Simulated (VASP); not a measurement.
# SrAl2H2 (P-3m1) in VASP: a series of runs

Runs on SrAl2H2. Level: r2SCAN. Tasks: single point.

Program: VASP 6.6.1. These are calculated values, not measurements. Logs are shortened: lines on timing, memory, paths and dates and some standing lists are left out, and cuts for length are marked.

### 1 The cell of the first run

Symmetry: P-3m1, No. 164, trigonal system. Conventional cell: a = 4.661 Å, b = 4.661 Å, c = 4.580 Å, α = 90.00°, β = 90.00°, γ = 120.00°. Sr (site symmetry -3m) has 6 H at 2.73 Å and 12 Al at 3.41 to 3.66 Å within 3.7 Å. Al (site symmetry 3m) has 1 H at 1.65 Å within 2.2 Å. H (site symmetry 3m) has 1 Al at 1.65 Å within 2.2 Å.

### 2 Single point, r2SCAN (strain +0.030 along x and y, -0.030 along z)

Contents of POSCAR:

```
SrAl2H2
1.0
    4.6610568771      0.0000000000      0.0000000000
   -2.3305284386      4.0365936641      0.0000000000
    0.0000000000      0.0000000000      4.5797580000
Sr Al H
1 2 2
Direct
    0.0000000000      0.0000000000      0.0000000000
    0.3333333333      0.6666666667      0.4589000000
    0.6666666667      0.3333333333      0.5411000000
    0.3333333333      0.6666666667      0.0976000000
    0.6666666667      0.3333333333      0.9024000000
```

Contents of INCAR.step1:

```
SYSTEM = SrAl2H2
  PREC = Accurate
  ENCUT = 520
  ISMEAR = 0
  SIGMA = 0.15
  LREAL = .FALSE.
  LASPH = .TRUE.
  NELM = 60
  NBANDS = 17
  GGA = PE
  ALGO = Normal
  EDIFF = 1E-4
  LWAVE = .TRUE.
  LCHARG = .FALSE.
```

Contents of INCAR.step2:

```
SYSTEM = SrAl2H2
  PREC = Accurate
  ENCUT = 520
  EDIFF = 1E-7
  ISMEAR = 0
  SIGMA = 0.15
  LREAL = .FALSE.
  LASPH = .TRUE.
  NELM = 60
  ALGO = Normal
  ISIF = 2
  LWAVE = .FALSE.
  LCHARG = .FALSE.
  METAGGA = R2SCAN
  LMIXTAU = .TRUE.
  NBANDS = 17
  ISTART = 1
```

Contents of KPOINTS:

```
Automatic mesh
0
G
  12 12 10
  0 0 0
```

Potentials or basis: VASP PAW PBE potentials, release 64 (Sr_sv, Al, H).

The run is started by

```bash
$ cat potpaw_PBE.64/Sr_sv/POTCAR potpaw_PBE.64/Al/POTCAR potpaw_PBE.64/H/POTCAR > POTCAR
$ cp INCAR.step1 INCAR
$ mpirun -np 1 vasp_std > vasp.out
$ cp INCAR.step2 INCAR
$ mpirun -np 1 vasp_std > vasp.out
```

OUTCAR:

```text
SYSTEM = SrAl2H2
   PREC = Accurate
   ENCUT = 520
   EDIFF = 1E-7
   ISMEAR = 0
   LREAL = .FALSE.
   LASPH = .TRUE.
   NELM = 60
   ISIF = 2
   METAGGA = R2SCAN
   ISTART = 1

 ion  position               nearest neighbor table
   1  0.000  0.000  0.000-   4 2.73   5 2.73   5 2.73   4 2.73   5 2.73   4 2.73   2 3.41   3 3.41
                             2 3.41   3 3.41   3 3.41   2 3.41   3 3.66   2 3.66   3 3.66   2 3.66
   2  0.333  0.667  0.459-   4 1.65   3 2.72   3 2.72   3 2.72   1 3.41   1 3.41   1 3.41   1 3.66
                             1 3.66   1 3.66
   3  0.667  0.333  0.541-   5 1.65   2 2.72   2 2.72   2 2.72   1 3.41   1 3.41   1 3.41   1 3.66
                             1 3.66   1 3.66
   4  0.333  0.667  0.098-   2 1.65   1 2.73   1 2.73   1 2.73
   5  0.667  0.333  0.902-   3 1.65   1 2.73   1 2.73   1 2.73

  LATTYP: Found a hexagonal cell.
 ALAT       =     4.6610568771
 C/A-ratio  =     0.9825578449

  Lattice vectors:

 A1 = (   4.6610568771,   0.0000000000,   0.0000000000)
 A2 = (  -2.3305284386,   4.0365936641,   0.0000000000)
 A3 = (   0.0000000000,   0.0000000000,   4.5797580000)

Analysis of symmetry for initial positions (statically):
=====================================================================
 Subroutine PRICEL returns:
 Original cell was already a primitive cell.

 Routine SETGRP: Setting up the symmetry group for a
 hexagonal supercell.

 Subroutine GETGRP returns: Found 12 space group operations
 (whereof 12 operations were pure point group operations)
 out of a pool of 24 trial point group operations.

The static configuration has the point symmetry D_3d.

Analysis of symmetry for dynamics (positions and initial velocities):
=====================================================================
 Subroutine PRICEL returns:
 Original cell was already a primitive cell.

 Routine SETGRP: Setting up the symmetry group for a
 hexagonal supercell.

 Subroutine GETGRP returns: Found 12 space group operations
 (whereof 12 operations were pure point group operations)
 out of a pool of 24 trial point group operations.

The dynamic configuration has the point symmetry D_3d.

 Subroutine INISYM returns: Found 12 space group operations
 (whereof 12 operations are pure point group operations),
 and found     1 'primitive' translations

----------------------------------------------------------------------------------------

                                     Primitive cell

  volume of cell :      86.1672

  direct lattice vectors                    reciprocal lattice vectors
     4.661056877  0.000000000  0.000000000     0.214543617  0.123866815  0.000000000
    -2.330528439  4.036593664  0.000000000     0.000000000  0.247733630  0.000000000
     0.000000000  0.000000000  4.579758000     0.000000000  0.000000000  0.218352149

  length of vectors
     4.661056877  4.661056877  4.579758000     0.247733630  0.247733630  0.218352149

  position of ions in fractional coordinates (direct lattice)
     0.000000000  0.000000000  0.000000000
     0.333333333  0.666666667  0.458900000
     0.666666667  0.333333333  0.541100000
     0.333333333  0.666666667  0.097600000
     0.666666667  0.333333333  0.902400000

  ion indices of the primitive-cell ions
   primitive index   ion index
                 1           1
                 2           2
                 3           3
                 4           4
                 5           5

----------------------------------------------------------------------------------------

 KPOINTS: Automatic mesh

Automatic generation of k-mesh.
 Grid dimensions read from file:
 generate k-points for:   12   12   10

 Generating k-lattice:

  Cartesian coordinates                     Fractional coordinates (reciprocal lattice)
     0.017878635  0.010322235  0.000000000     0.083333333  0.000000000  0.000000000
     0.000000000  0.020644469  0.000000000     0.000000000  0.083333333  0.000000000
     0.000000000  0.000000000  0.021835215     0.000000000  0.000000000  0.100000000

  Length of vectors
     0.020644469  0.020644469  0.021835215

  Shift w.r.t. Gamma in fractional coordinates (k-lattice)
     0.000000000  0.000000000  0.000000000

 Subroutine IBZKPT returns following result:
 ===========================================

 Found    162 irreducible k-points:

 Following reciprocal coordinates:
            Coordinates               Weight
  0.000000  0.000000  0.000000      1.000000
  0.083333  0.000000  0.000000      6.000000
  0.166667 -0.000000  0.000000      6.000000
  0.250000  0.000000  0.000000      6.000000
  0.333333 -0.000000  0.000000      6.000000
  0.416667 -0.000000  0.000000      6.000000
[... 16 lines left out ...]
  0.166667 -0.000000  0.100000      6.000000
  0.000000  0.166667  0.100000      6.000000
 [... further k-points ...]
   k-points           NKPTS =    162   k-points in BZ     NKDIM =    162   number of bands    NBANDS=     17
   number of dos      NEDOS =    301   number of ions     NIONS =      5
   total plane-waves  NPLWV =  46656
   dimension x,y,z NGX =    36 NGY =   36 NGZ =   36
   dimension x,y,z NGXF=    72 NGYF=   72 NGZF=   72
   ions per type =               1   2   2
   NGX,Y,Z   is equivalent  to a cutoff of  12.84, 12.84, 13.07 a.u.
   NGXF,Y,Z  is equivalent  to a cutoff of  25.68, 25.68, 26.14 a.u.
 SYSTEM =  SrAl2H2
   PREC   = accura    normal or accurate (medium, high low for compatibility)
   ISTART =      1    job   : 0-new  1-cont  2-samecut
   ICHARG =      0    charge: 1-file 2-atom 10-const
   ISPIN  =      1    spin polarized calculation?
   LNONCOLLINEAR =      F non collinear calculations
   LSORBIT =      F    spin-orbit coupling
   LASPH  =      T    aspherical Exc in radial PAW
   ENCUT  =  520.0 eV  38.22 Ry    6.18 a.u.   8.67  8.67  8.52*2*pi/ulx,y,z
   NELM   =     60;   NELMIN=  2; NELMDL=  0     # of ELM steps
   EDIFF  = 0.1E-06   stopping-criterion for ELM
   LREAL  =      F    real-space projection
   EDIFFG = 0.1E-05   stopping-criterion for IOM
   NSW    =      0    number of steps for IOM
   IBRION =     -1    ionic relax: 0-MD 1-quasi-New 2-CG
   NFREE  =      0    steps in history (QN), initial steepest desc. (CG)
   ISIF   =      2    stress and relaxation
   ISYM   =      2    0-nonsym 1-usesym 2-fastsym
   POTIM  = 0.5000    time-step for ionic-motion
   TEBEG  =    0.0;   TEEND  =   0.0 temperature during run
   PSTRESS=    0.0 pullay stress
   NELECT =      18.0000    total number of electrons
   NUPDOWN=      -1.0000    fix difference up-down
   EMIN   =  10.00;   EMAX   =-10.00  energy-range for DOS
   EFERMI =   0.00;   METHOD = LEGACY
   ISMEAR =     0;   SIGMA  =   0.15  broadening in eV -4-tet -1-fermi 0-gaus
   EFERMI_NEDOS =   21; number of points for ismear=-14 and -15
   IALGO  =     38    algorithm
   IMIX   =      4    mixing-type and parameters
     AMIX     =   0.40;   BMIX     =  1.00
     AMIX_MAG =   1.60;   BMIX_MAG =  1.00
  volume/ion in A,a.u.               =      17.23       116.30
  Fermi-wavevector in a.u.,A,eV,Ry     =   0.971371  1.835625 12.837928  0.943561
  Thomas-Fermi vector in A             =   2.101582
   LORBIT       =      0    0 simple, 1 ext, 2 COOP (PROOUT), +10 PAW based schemes
   METAGGA = R2SCAN    functional components
   LHFCALC =     F    Hartree Fock is set to
   AEXX    =    0.0000 exact exchange contribution
   IVDW    =     0    specifies the selected vdW correction
   LEPSILON=     F    determine dielectric tensor
   LRPA    =     F    only Hartree local field effects (RPA)
 non-spin polarized calculation
 Gauss-broadening in eV      SIGMA  =   0.15
  energy-cutoff  :      520.00
  volume of cell :       86.17
 maximum number of plane-waves:      2337
 NGX is ok and might be reduce to    36
   NGX = 17   NGY = 17   NGZ = 17

 number of electron      18.0000003 magnetization

 Free energy of the ion-electron system (eV)
  ---------------------------------------------------
  ext. energy  EPLUGINS =         0.00000000
  ---------------------------------------------------
  free energy    TOTEN  =       -37.26542945 eV

  energy without entropy =      -37.26397698  energy(sigma->0) =      -37.26470321

 E-fermi :   4.0206     XC(G=0):  -9.3729

 val. band max:        3.8766117812   @ k =   0.0833   0.0000   0.5000
 cond. band min:       4.0231719337   @ k =   0.5000   0.0000   0.0000
 fundamental gap:      0.1465601526
 Fermi energy:         4.0205734198

 k-point     1 :       0.0000    0.0000    0.0000
  band No.  band energies     occupation
      1     -33.4132      2.00000
      2     -14.7951      2.00000
      3     -14.7774      2.00000
      4     -14.7774      2.00000
      5      -5.1540      2.00000
      6      -0.7531      2.00000
[... 9 lines left out ...]
     16       8.8990      0.00000
     17       8.8990      0.00000

 k-point     2 :       0.0833    0.0000    0.0000
  band No.  band energies     occupation
      1     -33.4130      2.00000
      2     -14.7942      2.00000
      3     -14.7844      2.00000
      4     -14.7787      2.00000
      5      -5.0870      2.00000
      6      -0.8648      2.00000
[... 9 lines left out ...]
     16       8.6782      0.00000
     17       9.0279      0.00000

 k-point     3 :       0.1667   -0.0000    0.0000
  band No.  band energies     occupation
      1     -33.4123      2.00000
      2     -14.8035      2.00000
      3     -14.7918      2.00000
      4     -14.7821      2.00000
      5      -4.8909      2.00000
      6      -1.1634      2.00000
[... 392 lines left out ...]
 k-point    23 :       0.1667   -0.0000    0.1000
  band No.  band energies     occupation
      1     -33.4121      2.00000
      2     -14.8035      2.00000
      3     -14.7977      2.00000
      4     -14.7815      2.00000
      5      -4.8188      2.00000
      6      -1.2534      2.00000
[... 9 lines left out ...]
     16       8.6176      0.00000
     17       9.1614      0.00000

 k-point    24 :       0.0000    0.1667    0.1000
  band No.  band energies     occupation
      1     -33.4121      2.00000
      2     -14.8028      2.00000
      3     -14.7984      2.00000
      4     -14.7815      2.00000
      5      -4.8222      2.00000
      6      -1.2243      2.00000
[... 9 lines left out ...]
     16       8.9245      0.00000
     17       9.1181      0.00000

 [... further k-points ...]

------------------------ aborting loop because EDIFF is reached ----------------------------------------

  FORCE on cell =-STRESS in cart. coord.  units (eV):
  Direction    XX          YY          ZZ          XY          YZ          ZX
  --------------------------------------------------------------------------------------
  -------------------------------------------------------------------------------------
  Total       -1.9122545     -1.9122545      1.6930797      0.0000000     -0.0000000      0.0000000
  in kB      -35.5561152    -35.5561152     31.4808188      0.0000000     -0.0000000      0.0000000
  external PRESSURE =     -13.2104705 kB  Pullay stress =       0.0000000 kB

 VOLUME and BASIS-vectors are now :
 -----------------------------------------------------------------------------
  energy-cutoff  :      520.00
  volume of cell :       86.17
      direct lattice vectors                 reciprocal lattice vectors
     4.661056877  0.000000000  0.000000000     0.214543617  0.123866815  0.000000000
    -2.330528439  4.036593664  0.000000000     0.000000000  0.247733630  0.000000000
     0.000000000  0.000000000  4.579758000     0.000000000  0.000000000  0.218352149

 POSITION                                       TOTAL-FORCE (eV/Angst)
 -----------------------------------------------------------------------------------
      0.00000      0.00000      0.00000        -0.000000      0.000000     -0.000000
     -0.00000      2.69106      2.10165        -0.000000      0.000000      0.315596
      2.33053      1.34553      2.47811         0.000000      0.000000     -0.315596
     -0.00000      2.69106      0.44698        -0.000000     -0.000000     -0.357288
      2.33053      1.34553      4.13277        -0.000000      0.000000      0.357288
 -----------------------------------------------------------------------------------
    total drift:                               -0.000000      0.000000     -0.000000

  FREE ENERGIE OF THE ION-ELECTRON SYSTEM (eV)
  ---------------------------------------------------
  free  energy   TOTEN  =       -37.2654294490 eV

  energy  without entropy=      -37.2639769778  energy(sigma->0) =      -37.26470321
```

Wall time 5.2 min (1 thread of Intel Xeon 6975P-C (Granite Rapids), shared host); peak memory 0.4 GiB.

Results:

| Quantity | Value |
| --- | --- |
| Free energy | -37.2654 eV |
| Pressure | -1.3 GPa |
| Largest force | 0.357 eV/Å |
| Band gap on the k mesh | zero (bands 9 and 10 overlap by 0.20 eV) |

Forces on the atoms (eV/Å):
```
Sr   0.000  0.000  0.000
Al   0.000  0.000  0.316
Al   0.000  0.000 -0.316
H    0.000  0.000 -0.357
H    0.000  0.000  0.357
```

Stress tensor (GPa, compression positive):
```
-3.56  0.00  0.00
 0.00 -3.56  0.00
 0.00  0.00  3.15
```

Caveat: the cell differs from its parent crystal (strain +0.030 along x and y, -0.030 along z); the stress differs along the axes, from -4 to 3 GPa; the PAW data sets were made with another functional, which shifts forces and pressure a little.

(Continued in part 2 of 2.)

The gap in the log of VASP goes by the Fermi energy; the results here count the filled bands.